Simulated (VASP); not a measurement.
# Si6CO in VASP: a series of runs

Si6CO is run at these levels: PBE+D3(BJ); tasks: single point.

Program: VASP 6.6.1. These are calculated values, not measurements. Logs are shortened: lines on timing, memory, paths and dates and some standing lists are left out, and cuts for length are marked.

### 1 The cell of the first run

The cell holds a slab with vacuum, 8 atoms: a = 3.816 Å, b = 3.816 Å, c = 26.141 Å, α = 90.00°, β = 90.00°, γ = 120.00°.

### 2 Single point, PBE+D3(BJ)

INCAR reads:

```
SYSTEM = Si6CO
ALGO = Normal
DIPOL = 0.5 0.5 0.365
EDIFF = 1E-6
ENCUT = 1000
GGA = PE
GGA_COMPAT = .False.
IDIPOL = 3
ISIF = 2
ISMEAR = 0
IVDW = 12
LASPH = .True.
LCHARG = .False.
LDIPOL = .True.
LREAL = .False.
LWAVE = .False.
NBANDS = 27
NELM = 120
NELMDL = -8
PREC = Accurate
SIGMA = 0.05
```

KPOINTS reads:

```
k-points
0
Gamma
  9 9 1
  0 0 0
```

POSCAR reads:

```
Si6CO
1.0
    3.8155170209      0.0000000000      0.0000000000
   -1.9077585104      3.3043346686      0.0000000000
    0.0000000000      0.0000000000     26.1413829667
Si O C
6 1 1
Direct
    0.6666666667      0.3333333333      0.1530140928
    0.3333333333      0.6666666667      0.1834893547
    0.3333333333      0.6666666667      0.2737601106
    0.6666666667      0.3333333333      0.3029156836
    0.6666666667      0.3333333333      0.3943831624
    0.3333333333      0.6666666667      0.4204591234
    0.6666666667      1.3333333333      0.5734732162
    0.6666666667      1.3333333333      0.6174647679
```

Potentials or basis: VASP PAW PBE potentials, release 64 (Si, O_h, C_h).

Command:

```sh
$ cat potpaw_PBE.64/Si/POTCAR potpaw_PBE.64/O_h/POTCAR potpaw_PBE.64/C_h/POTCAR > POTCAR
$ mpirun -np 1 vasp_std > vasp.out
```

OUTCAR:

```text
SYSTEM = Si6CO
   EDIFF = 1E-6
   ENCUT = 1000
   GGA = PE
   ISIF = 2
   ISMEAR = 0
   IVDW = 12
   LASPH = .True.
   LREAL = .False.
   NELM = 120
   NELMDL = -8
   PREC = Accurate
 IVDW          = 12

 ion  position               nearest neighbor table
   1  0.667  0.333  0.153-   2 2.34   2 2.34   2 2.34
   2  0.333  0.667  0.183-   1 2.34   1 2.34   1 2.34   3 2.36
   3  0.333  0.667  0.274-   4 2.33   4 2.33   4 2.33   2 2.36
   4  0.667  0.333  0.303-   3 2.33   3 2.33   3 2.33   5 2.39
   5  0.667  0.333  0.394-   6 2.31   6 2.31   6 2.31   4 2.39
   6  0.333  0.667  0.420-   5 2.31   5 2.31   5 2.31
   7  0.667  0.333  0.573-   8 1.15
   8  0.667  0.333  0.617-   7 1.15

  LATTYP: Found a hexagonal cell.
 ALAT       =     3.8155170209
 C/A-ratio  =     6.8513343863

  Lattice vectors:

 A1 = (   3.8155170209,   0.0000000000,   0.0000000000)
 A2 = (  -1.9077585104,   3.3043346686,   0.0000000000)
 A3 = (   0.0000000000,   0.0000000000,  26.1413829667)

Analysis of symmetry for initial positions (statically):
=====================================================================
 Subroutine PRICEL returns:
 Original cell was already a primitive cell.

 Routine SETGRP: Setting up the symmetry group for a
 hexagonal supercell.

 Subroutine GETGRP returns: Found  6 space group operations
 (whereof  6 operations were pure point group operations)
 out of a pool of 24 trial point group operations.

The static configuration has the point symmetry C_3v.

Analysis of symmetry for dynamics (positions and initial velocities):
=====================================================================
 Subroutine PRICEL returns:
 Original cell was already a primitive cell.

 Routine SETGRP: Setting up the symmetry group for a
 hexagonal supercell.

 Subroutine GETGRP returns: Found  6 space group operations
 (whereof  6 operations were pure point group operations)
 out of a pool of 24 trial point group operations.

The dynamic configuration has the point symmetry C_3v.

 Subroutine INISYM returns: Found  6 space group operations
 (whereof  6 operations are pure point group operations),
 and found     1 'primitive' translations

----------------------------------------------------------------------------------------

                                     Primitive cell

  volume of cell :     329.5839

  direct lattice vectors                    reciprocal lattice vectors
     3.815517021  0.000000000  0.000000000     0.262087679  0.151316392  0.000000000
    -1.907758510  3.304334669  0.000000000     0.000000000  0.302632784  0.000000000
     0.000000000  0.000000000 26.141382967     0.000000000  0.000000000  0.038253523

  length of vectors
     3.815517021  3.815517021 26.141382967     0.302632784  0.302632784  0.038253523

  position of ions in fractional coordinates (direct lattice)
     0.666666667  0.333333333  0.153014093
     0.333333333  0.666666667  0.183489355
     0.333333333  0.666666667  0.273760111
     0.666666667  0.333333333  0.302915684
     0.666666667  0.333333333  0.394383162
     0.333333333  0.666666667  0.420459123
     0.666666667  0.333333333  0.573473216
     0.666666667  0.333333333  0.617464768

  ion indices of the primitive-cell ions
   primitive index   ion index
                 1           1
                 2           2
                 3           3
                 4           4
                 5           5
                 6           6
                 7           7
                 8           8

----------------------------------------------------------------------------------------

 KPOINTS: k-points

Automatic generation of k-mesh.
 Grid dimensions read from file:
 generate k-points for:    9    9    1

 Generating k-lattice:

  Cartesian coordinates                     Fractional coordinates (reciprocal lattice)
     0.029120853  0.016812932  0.000000000     0.111111111  0.000000000  0.000000000
     0.000000000  0.033625865  0.000000000     0.000000000  0.111111111  0.000000000
     0.000000000  0.000000000  0.038253523     0.000000000  0.000000000  1.000000000

  Length of vectors
     0.033625865  0.033625865  0.038253523

  Shift w.r.t. Gamma in fractional coordinates (k-lattice)
     0.000000000  0.000000000  0.000000000

 Subroutine IBZKPT returns following result:
 ===========================================

 Found     12 irreducible k-points:

 Following reciprocal coordinates:
            Coordinates               Weight
  0.000000  0.000000  0.000000      1.000000
  0.111111  0.000000  0.000000      6.000000
  0.222222 -0.000000  0.000000      6.000000
  0.333333  0.000000  0.000000      6.000000
  0.444444 -0.000000  0.000000      6.000000
  0.111111  0.111111  0.000000      6.000000
  0.222222  0.111111  0.000000     12.000000
  0.333333  0.111111  0.000000     12.000000
  0.444444  0.111111  0.000000      6.000000
  0.222222  0.222222  0.000000      6.000000
  0.333333  0.222222  0.000000     12.000000
  0.333333  0.333333  0.000000      2.000000
   k-points           NKPTS =     12   k-points in BZ     NKDIM =     12   number of bands    NBANDS=     27
   number of dos      NEDOS =    301   number of ions     NIONS =      8
   total plane-waves  NPLWV = 432000
   dimension x,y,z NGX =    40 NGY =   40 NGZ =  270
   dimension x,y,z NGXF=    80 NGYF=   80 NGZF=  540
   ions per type =               6   1   1
   NGX,Y,Z   is equivalent  to a cutoff of  17.43, 17.43, 17.17 a.u.
   NGXF,Y,Z  is equivalent  to a cutoff of  34.86, 34.86, 34.34 a.u.
 SYSTEM =  Si6CO
   PREC   = accura    normal or accurate (medium, high low for compatibility)
   ISTART =      0    job   : 0-new  1-cont  2-samecut
   ICHARG =      2    charge: 1-file 2-atom 10-const
   ISPIN  =      1    spin polarized calculation?
   LNONCOLLINEAR =      F non collinear calculations
   LSORBIT =      F    spin-orbit coupling
   LASPH  =      T    aspherical Exc in radial PAW
   ENCUT  = 1000.0 eV  73.50 Ry    8.57 a.u.   9.84  9.84 67.40*2*pi/ulx,y,z
   NELM   =    120;   NELMIN=  2; NELMDL= -8     # of ELM steps
   EDIFF  = 0.1E-05   stopping-criterion for ELM
   LREAL  =      F    real-space projection
   EDIFFG = 0.1E-04   stopping-criterion for IOM
   NSW    =      0    number of steps for IOM
   IBRION =     -1    ionic relax: 0-MD 1-quasi-New 2-CG
   NFREE  =      0    steps in history (QN), initial steepest desc. (CG)
   ISIF   =      2    stress and relaxation
   ISYM   =      2    0-nonsym 1-usesym 2-fastsym
   POTIM  = 0.5000    time-step for ionic-motion
   TEBEG  =    0.0;   TEEND  =   0.0 temperature during run
   PSTRESS=    0.0 pullay stress
   NELECT =      34.0000    total number of electrons
   NUPDOWN=      -1.0000    fix difference up-down
   EMIN   =  10.00;   EMAX   =-10.00  energy-range for DOS
   EFERMI =   0.00;   METHOD = LEGACY
   ISMEAR =     0;   SIGMA  =   0.05  broadening in eV -4-tet -1-fermi 0-gaus
   EFERMI_NEDOS =   21; number of points for ismear=-14 and -15
   IALGO  =     38    algorithm
   IMIX   =      4    mixing-type and parameters
     AMIX     =   0.40;   BMIX     =  1.00
     AMIX_MAG =   1.60;   BMIX_MAG =  1.00
  volume/ion in A,a.u.               =      41.20       278.02
  Fermi-wavevector in a.u.,A,eV,Ry     =   0.767796  1.450924  8.020779  0.589511
  Thomas-Fermi vector in A             =   1.868430
   LORBIT       =      0    0 simple, 1 ext, 2 COOP (PROOUT), +10 PAW based schemes
   GGA     = PE    functional components
   LHFCALC =     F    Hartree Fock is set to
   AEXX    =    0.0000 exact exchange contribution
   IVDW    =    12    specifies the selected vdW correction
   LEPSILON=     F    determine dielectric tensor
   LRPA    =     F    only Hartree local field effects (RPA)
 non-spin polarized calculation
 Gauss-broadening in eV      SIGMA  =   0.05
  energy-cutoff  :     1000.00
  volume of cell :      329.58
 maximum number of plane-waves:     23719
 NGX is ok and might be reduce to    40
   NGX = 19   NGY = 19   NGZ =135

 dipolmoment           0.000000      0.000000     -0.001088 electrons x Angstroem

 number of electron      34.0000000 magnetization

 dipolmoment           0.000000      0.000000      0.013715 electrons x Angstroem

 Free energy of the ion-electron system (eV)
  ---------------------------------------------------
  ext. energy  EPLUGINS =         0.00000000
  ---------------------------------------------------
  free energy    TOTEN  =       -45.00511800 eV

  energy without entropy =      -45.00219754  energy(sigma->0) =      -45.00365777

 E-fermi :  -0.3179     XC(G=0):  -4.9649

 val. band max:       -0.3386117951   @ k =   0.0000   0.0000   0.0000
 cond. band min:      -0.2277127237   @ k =   0.2222   0.1111   0.0000
 fundamental gap:      0.1108990714
 Fermi energy:        -0.3178589752

 k-point     1 :       0.0000    0.0000    0.0000
  band No.  band energies     occupation
      1     -25.1054      2.00000
      2     -12.1693      2.00000
      3     -11.3565      2.00000
      4     -10.4229      2.00000
      5     -10.2274      2.00000
      6      -7.4931      2.00000
[... 19 lines left out ...]
     26       3.0311      0.00000
     27       3.0311      0.00000

 k-point     2 :       0.1111    0.0000    0.0000
  band No.  band energies     occupation
      1     -25.1018      2.00000
      2     -12.0240      2.00000
      3     -11.2112      2.00000
      4     -10.2782      2.00000
      5     -10.2129      2.00000
      6      -7.5586      2.00000
[... 292 lines left out ...]
 k-point    12 :       0.3333    0.3333    0.0000
  band No.  band energies     occupation
      1     -25.0698      2.00000
      2     -10.1185      2.00000
      3      -9.1254      2.00000
      4      -9.0197      2.00000
      5      -7.9925      2.00000
      6      -7.8234      2.00000
[... 19 lines left out ...]
     26       5.6094      0.00000
     27       5.7373      0.00000

------------------------ aborting loop because EDIFF is reached ----------------------------------------

 vacuum level on the upper side and lower side of the slab       (xc-potential included)        -0.095        -0.280

 Edisp (eV)   -1.76171

 E8    (eV) :    -0.7348

  FORCE on cell =-STRESS in cart. coord.  units (eV):
  Direction    XX          YY          ZZ          XY          YZ          ZX
  --------------------------------------------------------------------------------------
  -------------------------------------------------------------------------------------
  Total       0.67022     0.67022    -2.20260     0.00000     0.00000     0.00000
  in kB       3.25810     3.25810   -10.70733     0.00000     0.00000     0.00000
  external pressure =       -1.40 kB  Pullay stress =        0.00 kB

 VOLUME and BASIS-vectors are now :
 -----------------------------------------------------------------------------
  energy-cutoff  :     1000.00
  volume of cell :      329.58
      direct lattice vectors                 reciprocal lattice vectors
     3.815517021  0.000000000  0.000000000     0.262087679  0.151316392  0.000000000
    -1.907758510  3.304334669  0.000000000     0.000000000  0.302632784  0.000000000
     0.000000000  0.000000000 26.141382967     0.000000000  0.000000000  0.038253523

 POSITION                                       TOTAL-FORCE (eV/Angst)
 -----------------------------------------------------------------------------------
      1.90776      1.10144      4.00000        -0.000000      0.000000      0.503288
     -0.00000      2.20289      4.79667        -0.000000      0.000000     -0.596910
     -0.00000      2.20289      7.15647        -0.000000      0.000000      0.117936
      1.90776      1.10144      7.91863        -0.000000      0.000000     -0.001745
      1.90776      1.10144     10.30972        -0.000000      0.000000      0.001715
     -0.00000      2.20289     10.99138        -0.000000      0.000000      0.009965
      1.90776      1.10144     14.99138         0.000000     -0.000000      1.505855
      1.90776      1.10144     16.14138        -0.000000     -0.000000     -1.540105
 -----------------------------------------------------------------------------------
    total drift:                               -0.000000      0.000000     -0.000021

  FREE ENERGIE OF THE ION-ELECTRON SYSTEM (eV)
  ---------------------------------------------------
  free  energy   TOTEN  =       -46.7668295472 eV

  energy  without entropy=      -46.7639090870  energy(sigma->0) =      -46.76536932

 vacuum level on the upper side and lower side of the slab         4.457         4.281
```

Run time: 18 min. Hardware: 1 thread of AMD EPYC 7R43 (Zen 3), shared host; peak memory 0.88 GiB.

What came out:

```
Free energy                : -46.7668 eV
Largest force              : 1.540 eV/Å
Band gap on the k mesh     : zero (bands 17 and 18 overlap by 0.08 eV)
Dispersion energy per atom : -0.220 eV
```

Forces in eV/Å, atoms in the order of the input:
```
Si   0.000  0.000  0.503
Si   0.000  0.000 -0.597
Si   0.000  0.000  0.118
Si   0.000  0.000 -0.002
Si   0.000  0.000  0.002
Si   0.000  0.000  0.010
O    0.000  0.000  1.506
C    0.000  0.000 -1.540
```

Levels at points of the mesh, in eV from the Fermi level:
```csv
k point,band 15,band 16,band 17,band 18,band 19,band 20
"(0.00, 0.00, 0.00)",-0.65,-0.02,-0.02,0.81,1.48,2.56
```

(Continued in part 2 of 2.)

The gap in the log of VASP goes by the Fermi energy; the results here count the filled bands.